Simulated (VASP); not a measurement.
# MnRh (Pm-3m) in VASP: notebook

Runs on MnRh. Level: PBEsol. Tasks: single point.

Everything below comes from runs of VASP 6.6.1. Logs are shortened: lines on timing, memory, paths and dates and some standing lists are left out, and cuts for length are marked.

## Step 1: The cell of the first run

The structure is cubic, space group Pm-3m (No. 221). Conventional cell: a = 3.107 Å, b = 3.107 Å, c = 3.107 Å, α = 90.00°, β = 90.00°, γ = 90.00°. Within 3.5 Å of Mn (site symmetry m-3m) lie 8 Rh at 2.69 Å and 6 Mn at 3.11 Å. Rh (site symmetry m-3m) has 8 Mn at 2.69 Å and 6 Rh at 3.11 Å within 3.5 Å.

## Step 2: Single point, PBEsol, collinear spin, ferromagnetic start (15.00 Å³/atom)

File INCAR:

```
PREC     = Accurate       # precision mode
ENCUT    = 520            # plane-wave cutoff, eV
EDIFF    = 1E-7           # SCF threshold, eV
ISMEAR   = 0              # smearing method
SIGMA    = 0.15           # smearing width, eV
LREAL    = False          # projectors in reciprocal space
LASPH    = True           # aspherical terms in the spheres
NELM     = 150            # most SCF steps
ALGO     = Normal         # electronic algorithm
ISIF     = 2              # what is computed and relaxed
LWAVE    = False          # write WAVECAR
LCHARG   = False          # write CHGCAR
ISPIN    = 2              # spin polarisation
MAGMOM   = 1.05 0.3       # initial moments
LORBIT   = 11             # projections on sites
NUPDOWN  = 1.35           # fixed moment
LMAXMIX  = 4              # l up to which the mixer works
GGA      = PS             # functional
NBANDS   = 25             # bands
```

File KPOINTS:

```
Automatic mesh
0
Gamma
  16 16 16
```

File POSCAR:

```
MnRh
1.0
    3.1070944006      0.0000000000      0.0000000000
    0.0000000000      3.1070944006      0.0000000000
    0.0000000000      0.0000000000      3.1070944006
Mn Rh
1 1
Direct
    0.0000000000      0.0000000000      0.0000000000
    0.5000000000      0.5000000000      0.5000000000
```

Potentials or basis: VASP PAW PBE potentials, release 64 (Mn_pv, Rh_pv).

Command:

```bash
cat potpaw_PBE.64/Mn_pv/POTCAR potpaw_PBE.64/Rh_pv/POTCAR > POTCAR
mpirun -np 1 vasp_std > vasp.out
```

OUTCAR:

```text
PREC = Accurate
   ENCUT = 520
   EDIFF = 1E-7
   ISMEAR = 0
   LREAL = False
   LASPH = True
   NELM = 150
   ISIF = 2
   ISPIN = 2
   LORBIT = 11
   NUPDOWN = 1.35
   GGA = PS

 ion  position               nearest neighbor table
   1  0.000  0.000  0.000-   2 2.69   2 2.69   2 2.69   2 2.69   2 2.69   2 2.69   2 2.69   2 2.69

   2  0.500  0.500  0.500-   1 2.69   1 2.69   1 2.69   1 2.69   1 2.69   1 2.69   1 2.69   1 2.69

  LATTYP: Found a simple cubic cell.
 ALAT       =     3.1070944006

  Lattice vectors:

 A1 = (   3.1070944006,   0.0000000000,   0.0000000000)
 A2 = (   0.0000000000,   3.1070944006,   0.0000000000)
 A3 = (   0.0000000000,   0.0000000000,   3.1070944006)

Analysis of symmetry for initial positions (statically):
=====================================================================
 Subroutine PRICEL returns:
 Original cell was already a primitive cell.

 Routine SETGRP: Setting up the symmetry group for a
 simple cubic supercell.

 Subroutine GETGRP returns: Found 48 space group operations
 (whereof 48 operations were pure point group operations)
 out of a pool of 48 trial point group operations.

The static configuration has the point symmetry O_h .

Analysis of symmetry for dynamics (positions and initial velocities):
=====================================================================
 Subroutine PRICEL returns:
 Original cell was already a primitive cell.

 Routine SETGRP: Setting up the symmetry group for a
 simple cubic supercell.

 Subroutine GETGRP returns: Found 48 space group operations
 (whereof 48 operations were pure point group operations)
 out of a pool of 48 trial point group operations.

The dynamic configuration has the point symmetry O_h .

Analysis of structural, dynamic, and magnetic symmetry:
=====================================================================
 Subroutine PRICEL returns:
 Original cell was already a primitive cell.

 Routine SETGRP: Setting up the symmetry group for a
 simple cubic supercell.

 Subroutine GETGRP returns: Found 48 space group operations
 (whereof 48 operations were pure point group operations)
 out of a pool of 48 trial point group operations.

The overall configuration has the point symmetry O_h .

 Subroutine INISYM returns: Found 48 space group operations
 (whereof 48 operations are pure point group operations),
 and found     1 'primitive' translations

----------------------------------------------------------------------------------------

                                     Primitive cell

  volume of cell :      29.9960

  direct lattice vectors                    reciprocal lattice vectors
     3.107094401  0.000000000  0.000000000     0.321844100  0.000000000  0.000000000
     0.000000000  3.107094401  0.000000000     0.000000000  0.321844100  0.000000000
     0.000000000  0.000000000  3.107094401     0.000000000  0.000000000  0.321844100

  length of vectors
     3.107094401  3.107094401  3.107094401     0.321844100  0.321844100  0.321844100

  position of ions in fractional coordinates (direct lattice)
     0.000000000  0.000000000  0.000000000
     0.500000000  0.500000000  0.500000000

  ion indices of the primitive-cell ions
   primitive index   ion index
                 1           1
                 2           2

----------------------------------------------------------------------------------------

 KPOINTS: Automatic mesh

Automatic generation of k-mesh.
 Grid dimensions read from file:
 generate k-points for:   16   16   16

 Generating k-lattice:

  Cartesian coordinates                     Fractional coordinates (reciprocal lattice)
     0.020115256  0.000000000  0.000000000     0.062500000  0.000000000  0.000000000
     0.000000000  0.020115256  0.000000000     0.000000000  0.062500000  0.000000000
     0.000000000  0.000000000  0.020115256     0.000000000  0.000000000  0.062500000

  Length of vectors
     0.020115256  0.020115256  0.020115256

  Shift w.r.t. Gamma in fractional coordinates (k-lattice)
     0.000000000  0.000000000  0.000000000

 Subroutine IBZKPT returns following result:
 ===========================================

 Found    165 irreducible k-points:

 Following reciprocal coordinates:
            Coordinates               Weight
  0.000000  0.000000  0.000000      1.000000
  0.062500  0.000000  0.000000      6.000000
  0.125000  0.000000  0.000000      6.000000
  0.187500  0.000000  0.000000      6.000000
  0.250000  0.000000  0.000000      6.000000
  0.312500  0.000000  0.000000      6.000000
[... 16 lines left out ...]
  0.437500  0.125000  0.000000     24.000000
  0.500000  0.125000  0.000000     12.000000
 [... further k-points ...]
   k-points           NKPTS =    165   k-points in BZ     NKDIM =    165   number of bands    NBANDS=     25
   number of dos      NEDOS =    301   number of ions     NIONS =      2
   total plane-waves  NPLWV =  13824
   dimension x,y,z NGX =    24 NGY =   24 NGZ =   24
   dimension x,y,z NGXF=    48 NGYF=   48 NGZF=   48
   ions per type =               1   1
   NGX,Y,Z   is equivalent  to a cutoff of  12.84, 12.84, 12.84 a.u.
   NGXF,Y,Z  is equivalent  to a cutoff of  25.68, 25.68, 25.68 a.u.
 SYSTEM =  unknown system
   PREC   = accura    normal or accurate (medium, high low for compatibility)
   ISTART =      0    job   : 0-new  1-cont  2-samecut
   ICHARG =      2    charge: 1-file 2-atom 10-const
   ISPIN  =      2    spin polarized calculation?
   LNONCOLLINEAR =      F non collinear calculations
   LSORBIT =      F    spin-orbit coupling
   LASPH  =      T    aspherical Exc in radial PAW
   ENCUT  =  520.0 eV  38.22 Ry    6.18 a.u.   5.78  5.78  5.78*2*pi/ulx,y,z
   NELM   =    150;   NELMIN=  2; NELMDL= -5     # of ELM steps
   EDIFF  = 0.1E-06   stopping-criterion for ELM
   LREAL  =      F    real-space projection
   EDIFFG = 0.1E-05   stopping-criterion for IOM
   NSW    =      0    number of steps for IOM
   IBRION =     -1    ionic relax: 0-MD 1-quasi-New 2-CG
   NFREE  =      0    steps in history (QN), initial steepest desc. (CG)
   ISIF   =      2    stress and relaxation
   ISYM   =      2    0-nonsym 1-usesym 2-fastsym
   POTIM  = 0.5000    time-step for ionic-motion
   TEBEG  =    0.0;   TEEND  =   0.0 temperature during run
   PSTRESS=    0.0 pullay stress
   NELECT =      28.0000    total number of electrons
   NUPDOWN=       1.3500    fix difference up-down
   EMIN   =  10.00;   EMAX   =-10.00  energy-range for DOS
   EFERMI =   0.00;   METHOD = LEGACY
   ISMEAR =     0;   SIGMA  =   0.15  broadening in eV -4-tet -1-fermi 0-gaus
   EFERMI_NEDOS =   21; number of points for ismear=-14 and -15
   IALGO  =     38    algorithm
   IMIX   =      4    mixing-type and parameters
     AMIX     =   0.40;   BMIX     =  1.00
     AMIX_MAG =   1.60;   BMIX_MAG =  1.00
  volume/ion in A,a.u.               =      15.00       101.21
  Fermi-wavevector in a.u.,A,eV,Ry     =   1.599950  3.023467 34.828735  2.559840
  Thomas-Fermi vector in A             =   2.697162
   LORBIT       =     11    0 simple, 1 ext, 2 COOP (PROOUT), +10 PAW based schemes
   GGA     = PS    functional components
   LHFCALC =     F    Hartree Fock is set to
   AEXX    =    0.0000 exact exchange contribution
   IVDW    =     0    specifies the selected vdW correction
   LEPSILON=     F    determine dielectric tensor
   LRPA    =     F    only Hartree local field effects (RPA)
 spin polarized calculation
 Gauss-broadening in eV      SIGMA  =   0.15
  energy-cutoff  :      520.00
  volume of cell :       30.00
 maximum number of plane-waves:       840
 NGX is ok and might be reduce to    24
   NGX = 11   NGY = 11   NGZ = 11

 number of electron      27.9999984 magnetization       1.3499988

 Free energy of the ion-electron system (eV)
  ---------------------------------------------------
  ext. energy  EPLUGINS =         0.00000000
  ---------------------------------------------------
  free energy    TOTEN  =       -16.71287742 eV

  energy without entropy =      -16.65124496  energy(sigma->0) =      -16.68206119

 E-fermi :   8.8756     XC(G=0): -12.9441

 val. band max:        8.8690630353   @ k =   0.3750   0.1875   0.0625
 cond. band min:       8.1142027362   @ k =   0.5000   0.4375   0.1250
 fundamental gap:     -0.7548602992
 Fermi energy:         8.1141487525

 spin component 1

 k-point     1 :       0.0000    0.0000    0.0000
  band No.  band energies     occupation
      1     -40.2281      1.00000
      2     -40.2281      1.00000
      3     -40.2281      1.00000
      4     -37.6732      1.00000
      5     -37.6732      1.00000
      6     -37.6732      1.00000
[... 17 lines left out ...]
     24      27.8735      0.00000
     25      27.8735      0.00000
[... 621 lines left out ...]
      3     -40.2186      1.00000
      4     -37.7621      1.00000
      5     -37.6844      1.00000
      6     -37.6733      1.00000
[... 17 lines left out ...]
     24      25.7154      0.00000
     25      26.9315      0.00000

 [... further k-points ...]

 spin component 2

 k-point     1 :       0.0000    0.0000    0.0000
  band No.  band energies     occupation
      1     -38.3094      1.00000
      2     -38.3094      1.00000
      3     -38.3094      1.00000
      4     -37.9774      1.00000
      5     -37.9774      1.00000
      6     -37.9774      1.00000
[... 17 lines left out ...]
     24      27.8249      0.00000
     25      27.8249      0.00000
[... 621 lines left out ...]
      3     -38.2304      1.00000
      4     -38.0978      1.00000
      5     -38.0468      1.00000
      6     -38.0367      1.00000
[... 17 lines left out ...]
     24      25.7711      0.00000
     25      27.2202      0.00000

 [... further k-points ...]
[... 5 lines left out ...]
  --------------------------------------------------------------------------------------
  -------------------------------------------------------------------------------------
  Total       -5.2399328     -5.2399328     -5.2399328     -0.0000000      0.0000000      0.0000000
  in kB     -279.8807011   -279.8807011   -279.8807011     -0.0000000      0.0000000      0.0000000
  external PRESSURE =    -279.8807011 kB  Pullay stress =       0.0000000 kB

 VOLUME and BASIS-vectors are now :
 -----------------------------------------------------------------------------
  energy-cutoff  :      520.00
  volume of cell :       30.00
      direct lattice vectors                 reciprocal lattice vectors
     3.107094401  0.000000000  0.000000000     0.321844100  0.000000000  0.000000000
     0.000000000  3.107094401  0.000000000     0.000000000  0.321844100  0.000000000
     0.000000000  0.000000000  3.107094401     0.000000000  0.000000000  0.321844100

 POSITION                                       TOTAL-FORCE (eV/Angst)
 -----------------------------------------------------------------------------------
      0.00000      0.00000      0.00000         0.000000      0.000000      0.000000
      1.55355      1.55355      1.55355         0.000000      0.000000      0.000000
 -----------------------------------------------------------------------------------
    total drift:                                0.000000      0.000000     -0.000000

  FREE ENERGIE OF THE ION-ELECTRON SYSTEM (eV)
  ---------------------------------------------------
  free  energy   TOTEN  =       -16.7128774192 eV

  energy  without entropy=      -16.6512449638  energy(sigma->0) =      -16.68206119

 total charge

# of ion       s       p       d       tot
------------------------------------------
    1        0.318   6.233   4.970  11.521
    2        0.377   6.238   7.021  13.636
--------------------------------------------------
tot          0.694  12.471  11.991  25.157

 magnetization (x)

# of ion       s       p       d       tot
------------------------------------------
    1        0.004   0.002   1.861   1.867
    2       -0.026  -0.027  -0.478  -0.530
--------------------------------------------------
tot         -0.021  -0.025   1.383   1.336
```

Wall time 5.1 min (1 thread of Intel Xeon 8259CL, shared host); peak memory 0.3 GiB.

Results:

* Free energy: -16.7129 eV
* Pressure: -28.0 GPa
* Net moment: 1.35 μB per cell
* Site moments: Mn +1.87; Rh -0.53 μB
* Valence electrons inside the program's atomic spheres: Mn 11.52; Rh 13.64

Caveat: the cell stands under tension; the PAW data sets were made with another functional, which shifts forces and pressure a little; the total moment is fixed, so each spin has its own Fermi level and the state may be an excited one.

## Step 3: Single point, PBEsol, collinear spin, ferromagnetic start (15.83 Å³/atom)

This run uses another cell than the first one, of 15.83 Å³/atom.

File INCAR:

```
SYSTEM = MnRh
PREC = Accurate
ENCUT = 520
EDIFF = 1E-6
ISMEAR = 0
SIGMA = 0.15
LREAL = .False.
LASPH = .True.
NELM = 150
ALGO = Normal
ISIF = 2
LWAVE = .False.
LCHARG = .False.
ISPIN = 2
MAGMOM = 2.45 0.7
LORBIT = 11
NUPDOWN = 3.15
LMAXMIX = 4
GGA = PS
NBANDS = 25
```

File KPOINTS:

```
regular mesh
0
Gamma
  16 16 16
  0 0 0
```

File POSCAR:

```
MnRh
1.0
    3.1636511768      0.0000000000      0.0000000000
    0.0000000000      3.1636511768      0.0000000000
    0.0000000000      0.0000000000      3.1636511768
Mn Rh
1 1
Direct
    0.0000000000      0.0000000000      0.0000000000
    0.5000000000      0.5000000000      0.5000000000
```

Potentials or basis: VASP PAW PBE potentials, release 64 (Mn_pv, Rh_pv).

Command:

```bash
cat potpaw_PBE.64/Mn_pv/POTCAR potpaw_PBE.64/Rh_pv/POTCAR > POTCAR
mpirun -np 1 vasp_std > vasp.out
```

Wall time 2.1 min (1 thread of Intel Xeon Platinum 8488C (Sapphire Rapids), shared host); peak memory 0.3 GiB.

It converged, with:

```
Free energy                                           : -17.2364 eV
Pressure                                              : -24.9 GPa
Net moment                                            : 3.15 μB per cell
Site moments                                          : Mn +3.37; Rh -0.30 μB
Valence electrons inside the program's atomic spheres : Mn 11.43; Rh 13.62
```

Caveat: the cell stands under tension; the PAW data sets were made with another functional, which shifts forces and pressure a little; the total moment is fixed, so each spin has its own Fermi level and the state may be an excited one.

## Step 4: Single point, PBEsol, collinear spin, ferromagnetic start (15.83 Å³/atom)

This run uses another cell than the first one, of 15.83 Å³/atom.

File INCAR:

```
ALGO = Normal ; EDIFF = 1E-6
ENCUT = 520 ; GGA = PS
ISIF = 2 ; ISMEAR = 0
ISPIN = 2 ; LASPH = True
LCHARG = True ; LELF = True
LMAXMIX = 4 ; LORBIT = 11
LREAL = False ; LVHAR = True
LWAVE = False ; MAGMOM = 1.05 0.3
NBANDS = 25 ; NELM = 150
NUPDOWN = 1.35 ; PREC = Accurate
SIGMA = 0.15
```

File KPOINTS:

```
k-points
0
Gamma
  16 16 16
```

POSCAR is that of step 3.

Command:

```bash
cat potpaw_PBE.64/Mn_pv/POTCAR potpaw_PBE.64/Rh_pv/POTCAR > POTCAR
mpirun -np 1 vasp_std > vasp.out
```

It took 1.9 min on 1 thread of Intel Xeon Platinum 8488C (Sapphire Rapids), shared host; peak memory 0.3 GiB.

Results (log left out):

* Free energy: -16.4028 eV
* Pressure: -31.4 GPa
* Net moment: 1.35 μB per cell
* Site moments: Mn +2.01; Rh -0.67 μB
* Valence electrons inside the program's atomic spheres: Mn 11.46; Rh 13.57

Caveat: the cell stands under tension; the PAW data sets were made with another functional, which shifts forces and pressure a little; the total moment is fixed, so each spin has its own Fermi level and the state may be an excited one.

## Step 5: Summary

| fixed moment (μB) | cell | pressure (GPa) | moment (μB) |
| --- | --- | --- | --- |
| 1.35 | a = 3.107 Å, 2 atoms | -28.0 | 1.35 |
| 3.15 | a = 3.164 Å, 2 atoms | -24.9 | 3.15 |
| 1.35 | a = 3.164 Å, 2 atoms | -31.4 | 1.35 |

Alike in all rows: task single point; level PBEsol; potentials or basis VASP PAW PBE potentials, release 64 (Mn_pv, Rh_pv); spin collinear, ferromagnetic start; k mesh 16 × 16 × 16; cutoff (eV) 520; smearing gaussian 0.15 eV.

Caveats: the cell stands under tension; the PAW data sets were made with another functional, which shifts forces and pressure a little; the total moment is fixed, so each spin has its own Fermi level and the state may be an excited one.

Total energies depend on the potentials used, so only differences within one code and one set of settings carry meaning.
